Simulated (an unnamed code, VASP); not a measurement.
# Cross-check of CuI between VASP and the unnamed code

Wanted: the spread between two codes on one cell, functional and k mesh. The cell is taken from a series of VASP runs on this material, whose earlier steps may have relaxed, scaled or displaced it; both programs get it as it stands.

Method: plane waves, with VASP 6.6.1 beside it; relaxation of cell and atoms at LDA, DFT+U and relaxation of cell and atoms at HSE06, in the unnamed code.

## (1) The structure

The structure is cubic, space group F-43m (No. 216). Conventional cell: a = 5.875 Å, b = 5.875 Å, c = 5.875 Å, α = 90.00°, β = 90.00°, γ = 90.00°. I has 4 Cu at 2.54 Å nearest. Nearest to Cu lie 4 I at 2.54 Å. Farther neighbours and most contacts between anions are not listed.

## (2) the unnamed code: relaxation of cell and atoms, LDA, DFT+U

The unnamed code runs on its default PAW (the set named soft_2) files.

The relaxed volume is the usual yardstick between codes: its relative difference is about their pressure difference at one cell divided by the bulk modulus.

Input file input.yaml:

```yaml
crystal:
  lattice:
    - [0.0, 2.9374537355, 2.9374537355]
    - [2.9374537355, 0.0, 2.9374537355]
    - [2.9374537355, 2.9374537355, 0.0]
  atoms:
    - { symbol: I, position: [0.0, 0.0, 0.0] }
    - { symbol: Cu, position: [0.75, 0.75, 0.75] }
hamiltonian:
  xc: lda
  pseudopotentials: { kind: paw }
  hubbard: { sites: [{ species: Cu, l: d, u_eff: 7.0 }] }
kpoints:
  mp_grid: { grid: [10, 10, 10] }
scf:
  occupations: { method: gaussian, width: 0.03 }
relax:
  f_tol: 0.01
  max_steps: 60
  cell: { stress_tol: 0.05 }
output:
  forces: true
  stress: true
```

Launch:

```
$ dft run input.yaml --threads 4 --pin off --max-ram 9216MiB --backend cpu --events-out ev --progress --plain --runs-dir out
```

Numbers of over 12 decimals in the logs are rounded to 6 here.

The log of the run:

```text
I: projections on atomic orbitals take those of the free atom [Kr] 4d10 5s2 5p5, of charge +0.00 (hamiltonian.pseudopotentials.projection_atoms); the dataset's partial waves leave at most 9.4e-6 of an orbital's norm unspanned inside its sphere
Cu: projections on atomic orbitals take those of the free atom [Ne] 3s2 3p6 3d10 4s1, of charge +0.00 (hamiltonian.pseudopotentials.projection_atoms); the dataset's partial waves leave at most 2.0e-6 of an orbital's norm unspanned inside its sphere
Engine: dft, aarch64-unknown-linux-gnu
Pseudopotentials: kind: paw
Pseudopotential: I, paw, valence charge 17, recommended cutoff 420 eV (normal), I.paw
Pseudopotential: Cu, paw, valence charge 19, recommended cutoff 420 eV (normal), Cu.paw
Functional definition: SPW92
  exchange = slater_x
  correlation = pw_c
Crystal: 2 atoms, lattice volume = 50.692 Å³
Basis set: ecut = 420 eV, 965 PW (Γ)
Bands: 22, of which v1, the nominal top of the filled ones, is band 18 counted from 1 (17 counted from 0)
Symmetry: 24 space group operations
Space group: F-43m (ITA 216), of the structure as read, at distance tolerance 3.7e-5 Å
k-points: 47 of 1000 (time reversal used)
Non-local potential: I, projectors of the file, l = 0: 2, l = 1: 2, l = 2: 2, l = 3: 2
Non-local potential: Cu, projectors of the file, l = 0: 3, l = 1: 2, l = 2: 3, l = 3: 1
PAW form: soft (Blöchl's): semilocal exchange-correlation on the pseudo side does not see the compensation charge
PAW frozen core: I, regenerated for the run's functional, and the local potential with it (the file was generated under x = pbe(κ = 0.804, μ = 0.219515), c = pbe(β = 0.066725))
PAW frozen core: Cu, regenerated for the run's functional, and the local potential with it (the file was generated under x = pbe(κ = 0.804, μ = 0.219515), c = pbe(β = 0.066725))
PAW one-centre angular grid: I, 590 points (default); XC on 64 Gauss nodes
PAW one-centre angular grid: Cu, 590 points (default); XC on 64 Gauss nodes
Initial density: superposition of atomic densities (chi_scale 0.1, normalization cell, long waves kept (reshape's long-wave potential 0.00 eV rms))
Initial wavefunctions: pseudopotential atomic-orbital guess
Functional: x = slater, c = lda
SCF iter   1: F=—  HF=-13912.513139 eV  |F-HF|=—  |Δ(HF+E_count)|=         —  Δρ=7.02e-2  dr2=2.99e0  ethr=3.10e-3  ⟨swp⟩=6.0  Hψ=4876  notcnv=0
preconditioner: auto → none  [insulator: Δε(μ)=1.954 eV  Ē_g=12.330 eV  σ=0.030 eV  W_gap=1.00  n_scr=14 (ndim 8)  ℏωp=22.1 eV  f_vac=0.110  D(μ)=0.00/eV (n_scr^D=0)  ε∞_Penn≈4.2]
SCF iter   2: F=—  HF=-13912.114859 eV  |F-HF|=—  |Δ(HF+E_count)|=   3.98e-1  Δρ=8.53e-2  dr2=2.15e0  ethr=3.10e-3  ⟨swp⟩=4.0  Hψ=2791  notcnv=0
SCF iter   3: F=—  HF=-13911.545146 eV  |F-HF|=—  |Δ(HF+E_count)|=   5.70e-1  Δρ=1.16e-2  dr2=7.82e-2  ethr=3.10e-3  ⟨swp⟩=3.0  Hψ=2543  notcnv=0
SCF iter   4: F=—  HF=-13911.533595 eV  |F-HF|=—  |Δ(HF+E_count)|=   1.16e-2  Δρ=4.80e-3  dr2=5.20e-3  ethr=2.17e-4  ⟨swp⟩=3.0  Hψ=1988  notcnv=0
SCF iter   5: F=—  HF=-13911.542167 eV  |F-HF|=—  |Δ(HF+E_count)|=   8.57e-3  Δρ=2.62e-3  dr2=2.00e-3  ethr=1.44e-5  ⟨swp⟩=2.0  Hψ=1661  notcnv=0
SCF iter   6: F=—  HF=-13911.542161 eV  |F-HF|=—  |Δ(HF+E_count)|=   5.87e-6  Δρ=1.22e-4  dr2=4.20e-6  ethr=5.56e-6  ⟨swp⟩=2.0  Hψ=1586  notcnv=0
SCF iter   7: F=—  HF=-13911.542166 eV  |F-HF|=—  |Δ(HF+E_count)|=   4.42e-6  Δρ=7.74e-6  dr2=1.97e-8  ethr=2.78e-10  ⟨swp⟩=3.9  Hψ=5060  notcnv=0
SCF iter   8: F=-13911.542166 eV  HF=-13911.542166 eV  |F-HF|=3.26e-9  |Δ(HF+E_count)|=   7.23e-9  Δρ=3.84e-6  dr2=4.63e-9  ethr=5.46e-11  ⟨swp⟩=2.0  Hψ=3902  notcnv=0
SCF 1 converged in 8 iterations: F = -13911.542166 eV  dr2 = 4.63e-9
  greatest PAW one-centre occupation: 1.000 electrons in one spin orbital (limit 2), on the Cu atom at site 1 (counted from 0), in its partial waves of l = 1
relax step   1: F+E_penalty+E_count = -13911.54216568 eV  Δ(F+E_penalty+E_count) = +0.000e0 eV  max|allowed force component| = 6.708e-17 eV/Å  Δτ_max = 0.0000 Å  P = +0.966 GPa  Ω = 50.692 Å³  (8 SCF iters, dr2 threshold 1.00e-7 eV, accepted)
[...]
relax step   2: F+E_penalty+E_count = -13911.54456711 eV  Δ(F+E_penalty+E_count) = -2.401e-3 eV  max|allowed force component| = 1.156e-17 eV/Å  Δτ_max = 0.0000 Å  P = +0.063 GPa  Ω = 51.540 Å³  energy of the carried Pulay correction = -2.827e-4 eV  (5 SCF iters, dr2 threshold 2.00e-7 eV, accepted)
[...]
relax step   3: F+E_penalty+E_count = -13911.54455990 eV  Δ(F+E_penalty+E_count) = +7.212e-6 eV  max|allowed force component| = 1.850e-17 eV/Å  Δτ_max = 0.0000 Å  P = +0.003 GPa  Ω = 51.600 Å³  energy of the carried Pulay correction = -3.026e-4 eV  (4 SCF iters, dr2 threshold 9.87e-9 eV, accepted)
[...]
relax step   4: F+E_penalty+E_count = -13911.54484505 eV  Δ(F+E_penalty+E_count) = -2.852e-4 eV  max|allowed force component| = 2.602e-17 eV/Å  Δτ_max = 0.0000 Å  P = +0.002 GPa  Ω = 51.600 Å³  stress off target by 1.98e-3 GPa  SCF on the basis re-selected at this cell (its energy is not comparable with the rows above)  (5 SCF iters)
basis re-selected at this cell: Δ(F+E_penalty+E_count) = -2.852e-4 eV, ΔP = -0.001 GPa vs the last step (what re-selecting the basis moved, of the pressure what is left beyond the Pulay correction that the steps carried, after the strain that the cell walked since its last selection, with what the two solves' SCF thresholds leave and, on support functions, any second-order correction that the steps lacked; it is no m [...]
SCF converged after 5 iterations
Free energy (F): -13911.544845 eV
Harris-Foulkes:  -13911.544845 eV  (|F-HF|=0.00e0)
Internal energy: -13911.544845 eV  (E = F + TS)
E sigma→0 (E₀):  -13911.544845 eV
Fermi energy:    9.079137 eV
--- Per-component energies (eV) ---
  E_band       = -870.526430
  E_kinetic    = 493.133695
  E_local      = -7459.861132  (includes V_loc(G=0)·N_el)
  E_nonlocal   = 325.366481
  E_hartree    = 3473.197499
  E_xc         = -214.957224
  E_vxc        = -242.385622  (∫ρ·V_xc dr)
  E_hubbard    = 0.194379  (on-site DFT+U / exact-exchange correction)
  E_vhub       = -34.415748  (the Hubbard potential's part of the band-sum identity)
  E_paw        = -6267.998730  (= ΣΔE_a)
  E_vpaw       = -898.759501  (= ΣTr[D̂ρ^β])
  E_aug_tail   = 0.000307  (compensation charges beyond the density's cutoff)
  E_ewald      = -4261.850994
  E_core_change = 1.230875  (= ΣΔE_core)
  E_smearing   = -0.000000  (= −TS)
  E_closure    = -0.000000  (closes the sum)
  Σ components = -13911.544845   (vs F -13911.544845, Δ=0.00e0)
--- Forces (eV/Å), atoms counted from 1 ---
  atom   1  I      0.00000000     0.00000000     0.00000000
  atom   2  Cu     0.00000000     0.00000000    -0.00000000
  max |Σ_I F_I| component: 2.78e-17 eV/Å
--- Stress (GPa, compression-positive) ---
        0.001978      -0.000000      -0.000000
       -0.000000       0.001978      -0.000000
       -0.000000      -0.000000       0.001978
  P = ⅓ Tr σ = 0.0020 GPa (0.020 kbar)
Occupation matrices written to <dir>
--- Relaxed structure (3 steps of the walk, 3 accepted, 1 SCFs on fresh bases) ---
  F+E_penalty+E_count = -13911.54484505 eV   max|allowed force component| = 2.602e-17 eV/Å   (the final SCF, on the basis selected at the relaxed cell)
  cell:  # Å, volume = 51.5999 Å³
    - [0, 2.954878, 2.954878]
    - [2.954878, 0, 2.954878]
    - [2.954878, 2.954878, 0]
  atoms:
    - { symbol: I, position: [0, 0, 0] }
    - { symbol: Cu, position: [0.750000, 0.750000, 0.750000] }
```

It took 5.7 s on 4 threads of Arm Neoverse V1, shared host; peak memory 0.47 GiB; 21 s of CPU time.

## (3) VASP: relaxation of cell and atoms, LDA, DFT+U

The same cell, functional (in two slightly different forms), mesh and smearing now go to VASP, with its own data sets and cutoff.

Lines of VASP's logs that name or quote its potential files are left out.

Input file INCAR:

```
SYSTEM = CuI
PREC = Accurate
ENCUT = 450
EDIFF = 1E-07
NELM = 100
ISMEAR = 0
SIGMA = 0.03
LREAL = .FALSE.
ALGO = Normal
GGA = CA
NBANDS = 15
LDAU = .TRUE.
LDAUTYPE = 2
LDAUL = -1 2
LDAUU = 0 7
LDAUJ = 0 0
LDAUPRINT = 1
LASPH = .TRUE.
LMAXMIX = 4
LORBIT = 11
LWAVE = .FALSE.
LCHARG = .FALSE.
KPAR = 4
IBRION = 2
NSW = 50
ISIF = 3
EDIFFG = -0.002
```

Input file POSCAR:

```
CuI
1.0
    0.0000000000      2.9374537355      2.9374537355
    2.9374537355      0.0000000000      2.9374537355
    2.9374537355      2.9374537355      0.0000000000
I Cu
1 1
Direct
    0.0000000000      0.0000000000      0.0000000000
    0.7500000000      0.7500000000      0.7500000000
```

Input file KPOINTS:

```
Automatic mesh
0
Gamma
10 10 10
0 0 0
```

PAW data sets: I and Cu (LDA family, release 64).

Launch:

```
$ mpirun -np 4 vasp_std
```

The log of the run:

```text
[banner, memory and clock lines left out]
running    4 mpi-ranks, on    1 nodes
 distrk:  each k-point on    1 cores,    4 groups
 distr:  one band on    1 cores,    1 groups

 POSCAR found type information on POSCAR I Cu
 POSCAR found :  2 types and       2 ions
 LDA part: xc-table for (Slater(with rela. corr.)+CA(PZ))
 , standard interpolation
 POSCAR, INCAR and KPOINTS ok, starting setup
 FFT: planning ... GRIDC
 FFT: planning ... GRID_SOFT
 FFT: planning ... GRID
 WAVECAR not read
 entering main loop
       N       E                     dE             d eps       ncg     rms          rms(c)
DAV:   1     0.955805467216E+02    0.95581E+02   -0.71369E+03  1410   0.120E+03
DAV:   2     0.168053457802E+01   -0.93900E+02   -0.87999E+02  1466   0.241E+02
DAV:   3    -0.508537455231E+01   -0.67659E+01   -0.67023E+01  1866   0.711E+01
DAV:   4    -0.524749341782E+01   -0.16212E+00   -0.16206E+00  1665   0.107E+01
DAV:   5    -0.525475442936E+01   -0.72610E-02   -0.72609E-02  2154   0.242E+00    0.457E+00
DAV:   6    -0.521496241756E+01    0.39792E-01   -0.11987E-01  1809   0.123E+01    0.258E+00
DAV:   7    -0.520206715254E+01    0.12895E-01   -0.60484E-02  1788   0.884E+00    0.122E+00
DAV:   8    -0.519755259442E+01    0.45146E-02   -0.21325E-02  1816   0.457E+00    0.183E-01
DAV:   9    -0.519768713828E+01   -0.13454E-03   -0.17482E-03  1725   0.297E-01    0.123E-01
DAV:  10    -0.519768152545E+01    0.56128E-05   -0.67234E-05  1692   0.839E-02    0.414E-02
DAV:  11    -0.519768600064E+01   -0.44752E-05   -0.82135E-06  2203   0.410E-02    0.113E-02
DAV:  12    -0.519768587781E+01    0.12283E-06   -0.32714E-06  2169   0.271E-02    0.540E-03
DAV:  13    -0.519768591691E+01   -0.39098E-07   -0.17793E-07  1400   0.862E-03
   1 F= -.51976859E+01 E0= -.51976859E+01  d E =-.519769E+01
 curvature:   0.00 expect dE= 0.000E+00 dE for cont linesearch  0.000E+00
 trial: gam= 0.00000 g(F)=  0.697E-46 g(S)=  0.810E-04 ort = 0.000E+00 (trialstep = 0.100E+01)
 search vector abs. value=  0.810E-04
 bond charge predicted
       N       E                     dE             d eps       ncg     rms          rms(c)
DAV:   1    -0.519918630776E+01   -0.15004E-02   -0.25461E-02  1466   0.428E+00    0.287E-01
DAV:   2    -0.519805286113E+01    0.11334E-02   -0.98320E-03  1571   0.375E+00    0.703E-02
DAV:   3    -0.519777263677E+01    0.28022E-03   -0.12461E-03  1669   0.141E+00    0.478E-02
DAV:   4    -0.519772527344E+01    0.47363E-04   -0.12892E-04  1829   0.139E-01    0.179E-02
DAV:   5    -0.519772317028E+01    0.21032E-05   -0.41694E-06  2162   0.493E-02    0.148E-02
DAV:   6    -0.519772152134E+01    0.16489E-05   -0.13591E-06  2234   0.271E-02    0.140E-03
DAV:   7    -0.519772147848E+01    0.42854E-07   -0.66001E-07  2134   0.183E-02
   2 F= -.51977215E+01 E0= -.51977215E+01  d E =-.355616E-04
 trial-energy change:   -0.000036  1 .order   -0.000037   -0.000081    0.000007
 step:   0.9090(harm=  0.9159)  dis= 0.00000  next Energy=    -5.197722 (dE=-0.359E-04)
 reached required accuracy - stopping structural energy minimisation
```

From OUTCAR (step 3):

```text
ion  position               nearest neighbor table
   1  0.000  0.000  0.000-   2 2.54   2 2.54   2 2.54   2 2.54
   2  0.750  0.750  0.750-   1 2.54   1 2.54   1 2.54   1 2.54

  LATTYP: Found a face centered cubic cell.
 ALAT       =     5.8749074710

 Subroutine GETGRP returns: Found 24 space group operations
 (whereof 24 operations were pure point group operations)

The static configuration has the point symmetry T_d .

 Found     47 irreducible k-points:

   k-points           NKPTS =     47   k-points in BZ     NKDIM =     47   number of bands    NBANDS=     15

   dimension x,y,z NGX =    30 NGY =   30 NGZ =   30
   dimension x,y,z NGXF=    60 NGYF=   60 NGZF=   60

   ENCUT  =  450.0 eV  33.07 Ry    5.75 a.u.   7.19  7.19  7.19*2*pi/ulx,y,z

   NELECT =      18.0000    total number of electrons

 k-points in reciprocal lattice and weights: Automatic mesh
   0.00000000  0.00000000  0.00000000       0.001
   0.10000000  0.00000000  0.00000000       0.008
   0.20000000  0.00000000  0.00000000       0.008
   0.30000000  0.00000000  0.00000000       0.008
   0.40000000  0.00000000  0.00000000       0.008
   0.50000000  0.00000000  0.00000000       0.004
   0.10000000  0.10000000  0.00000000       0.006
   0.20000000  0.10000000  0.00000000       0.024
   0.30000000  0.10000000  0.00000000       0.024
[...]
-0.30000000  0.40000000  0.20000000       0.024
  -0.30000000  0.50000000  0.20000000       0.012

atom =   2  type =  2  l = 2

 onsite density matrix

spin component  1

  0.9592  0.0000 -0.0000  0.0000 -0.0000
  0.0000  0.9592  0.0000  0.0000 -0.0000
 -0.0000  0.0000  0.9516  0.0000 -0.0000
  0.0000  0.0000  0.0000  0.9592  0.0000
 -0.0000 -0.0000 -0.0000  0.0000  0.9516

spin component  2

 occupancies and eigenvectors

  o =  0.9516  v =  0.0000  0.0000  0.9998  0.0000  0.0184  0.0000  0.0000  0.0000  0.0000  0.0000      0.0000  0.0000  0.0000  0.0000  0.0000  0.0000  0.0000  0.0000  0.0000  0.0000
  o =  0.9516  v =  0.0000  0.0000  0.0000  0.0000  0.0000  0.0000  0.0000  0.9998  0.0000  0.0184      0.0000  0.0000  0.0000  0.0000  0.0000  0.0000  0.0000  0.0000  0.0000  0.0000
  o =  0.9516  v =  0.0000  0.0000 -0.0184 -0.0000  0.9998  0.0000  0.0000  0.0000  0.0000  0.0000      0.0000  0.0000  0.0000  0.0000  0.0000  0.0000  0.0000  0.0000  0.0000  0.0000
  o =  0.9516  v =  0.0000  0.0000  0.0000  0.0000  0.0000  0.0000  0.0000 -0.0184 -0.0000  0.9998      0.0000  0.0000  0.0000  0.0000  0.0000  0.0000  0.0000  0.0000  0.0000  0.0000
  o =  0.9592  v =  0.0000  0.0000  0.0000  0.0000  0.0000  0.0000  0.6102 -0.0000 -0.7923 -0.0000      0.0000  0.0000  0.0000  0.0000  0.0000  0.0000  0.0000  0.0000  0.0000  0.0000
  o =  0.9592  v =  0.0000  0.6102 -0.0000 -0.7923 -0.0000  0.0000  0.0000  0.0000  0.0000  0.0000      0.0000  0.0000  0.0000  0.0000  0.0000  0.0000  0.0000  0.0000  0.0000  0.0000
  o =  0.9592  v =  1.0000  0.0000  0.0000  0.0000  0.0000  0.0000  0.0000  0.0000  0.0000  0.0000      0.0000  0.0000  0.0000  0.0000  0.0000  0.0000  0.0000  0.0000  0.0000  0.0000
  o =  0.9592  v =  0.0000  0.0000  0.0000  0.0000  0.0000  1.0000  0.0000  0.0000  0.0000  0.0000      0.0000  0.0000  0.0000  0.0000  0.0000  0.0000  0.0000  0.0000  0.0000  0.0000
  o =  0.9592  v =  0.0000  0.0000  0.0000  0.0000  0.0000  0.0000  0.7923 -0.0000  0.6102 -0.0000      0.0000  0.0000  0.0000  0.0000  0.0000  0.0000  0.0000  0.0000  0.0000  0.0000
  o =  0.9592  v =  0.0000  0.7923 -0.0000  0.6102 -0.0000  0.0000  0.0000  0.0000  0.0000  0.0000      0.0000  0.0000  0.0000  0.0000  0.0000  0.0000  0.0000  0.0000  0.0000  0.0000

 average (electrostatic) potential at core
       1 -92.1299       2 -64.8126

 E-fermi :   4.6404

 k-point     1 :       0.0000    0.0000    0.0000
  band No.  band energies     occupation
    ...
      5       1.0777      2.00000
      6       1.0777      2.00000
      7       4.4938      2.00000
      8       4.4938      2.00000
      9       4.4938      2.00000
     10       6.6794      0.00000
     11      10.1763      0.00000
     12      10.1763      0.00000
     13      10.1763      0.00000
     14      13.5177      0.00000
    ...

 k-point     2 :       0.1000    0.0000    0.0000
  band No.  band energies     occupation
    ...
      5       1.0735      2.00000
      6       1.0735      2.00000
      7       3.8538      2.00000
      8       4.3958      2.00000
      9       4.3958      2.00000
     10       7.2152      0.00000
     11      10.0695      0.00000
     12      10.3368      0.00000
     13      10.3368      0.00000
     14      14.0916      0.00000
    ...

 k-point     3 :       0.2000    0.0000    0.0000
  band No.  band energies     occupation
    ...
      5       1.0672      2.00000
      6       1.0672      2.00000
      7       2.7949      2.00000
      8       4.1569      2.00000
      9       4.1569      2.00000
     10       7.7308      0.00000
     11      10.4176      0.00000
     12      10.6438      0.00000
     13      10.6438      0.00000
     14      13.8136      0.00000
    ...

 k-point     4 :       0.3000    0.0000    0.0000
  band No.  band energies     occupation
    ...
      5       1.0695      2.00000
      6       1.0695      2.00000
      7       1.8959      2.00000
      8       3.8862      2.00000
      9       3.8862      2.00000
     10       7.7084      0.00000
     11      10.7408      0.00000
     12      10.7408      0.00000
     13      11.5226      0.00000
     14      13.8640      0.00000
    ...

 k-point     5 :       0.4000    0.0000    0.0000
  band No.  band energies     occupation
    ...
      5       1.0823      2.00000
      6       1.0823      2.00000
      7       1.3383      2.00000
      8       3.6793      2.00000
      9       3.6793      2.00000
     10       7.5737      0.00000
     11      10.6395      0.00000
     12      10.6395      0.00000
     13      12.4204      0.00000
     14      14.1113      0.00000
    ...

 k-point     6 :       0.5000    0.0000    0.0000
  band No.  band energies     occupation
    ...
      5       1.0905      2.00000
      6       1.0905      2.00000
      7       1.1569      2.00000
      8       3.6018      2.00000
      9       3.6018      2.00000
     10       7.5179      0.00000
     11      10.5779      0.00000
     12      10.5779      0.00000
     13      12.5589      0.00000
     14      14.7500      0.00000
    ...

  Total        0.0030739      0.0030739      0.0030739      0.0000000     -0.0000000      0.0000000
  in kB        0.0973877      0.0973877      0.0973877      0.0000000     -0.0000000      0.0000000
  external PRESSURE =       0.0973877 kB  Pullay stress =       0.0000000 kB

  energy-cutoff  :      450.00
  volume of cell :       50.57
      direct lattice vectors                 reciprocal lattice vectors
     0.000000000  2.935083094  2.935083094    -0.170352928  0.170352928  0.170352928
     2.935083094 -0.000000000  2.935083094     0.170352928 -0.170352928  0.170352928
     2.935083094  2.935083094  0.000000000     0.170352928  0.170352928 -0.170352928

 POSITION                                       TOTAL-FORCE (eV/Angst)
 -----------------------------------------------------------------------------------
      5.87017      5.87017      5.87017        -0.000000     -0.000000      0.000000
      4.40262      4.40262      4.40262         0.000000      0.000000     -0.000000
 -----------------------------------------------------------------------------------
    total drift:                               -0.000000     -0.000000     -0.000000

  FREE ENERGIE OF THE ION-ELECTRON SYSTEM (eV)
  ---------------------------------------------------
  free  energy   TOTEN  =        -5.1977214785 eV

  energy  without entropy=       -5.1977214785  energy(sigma->0) =       -5.19772148

 reached required accuracy - stopping structural energy minimisation

 total charge
# of ion       s       p       d       tot
------------------------------------------
    1        1.496   2.801   0.050   4.347
    2        0.343   0.305   9.537  10.185
--------------------------------------------------
tot          1.838   3.106   9.587  14.531
```

(Continued in part 2 of 2.)

[Lines on the potential files, build, host, timing and source positions are cut from VASP's logs without a mark.]

[Logs are printed without paths, hosts, clocks, repeated set-up lines and the standing remarks that a program may print on its own settings, such as how far it seeks lower states.]

[Hosts, paths, dates, database ids (printed as entryN), source tags and the programs' standing remarks are cut or masked in the printed files.]
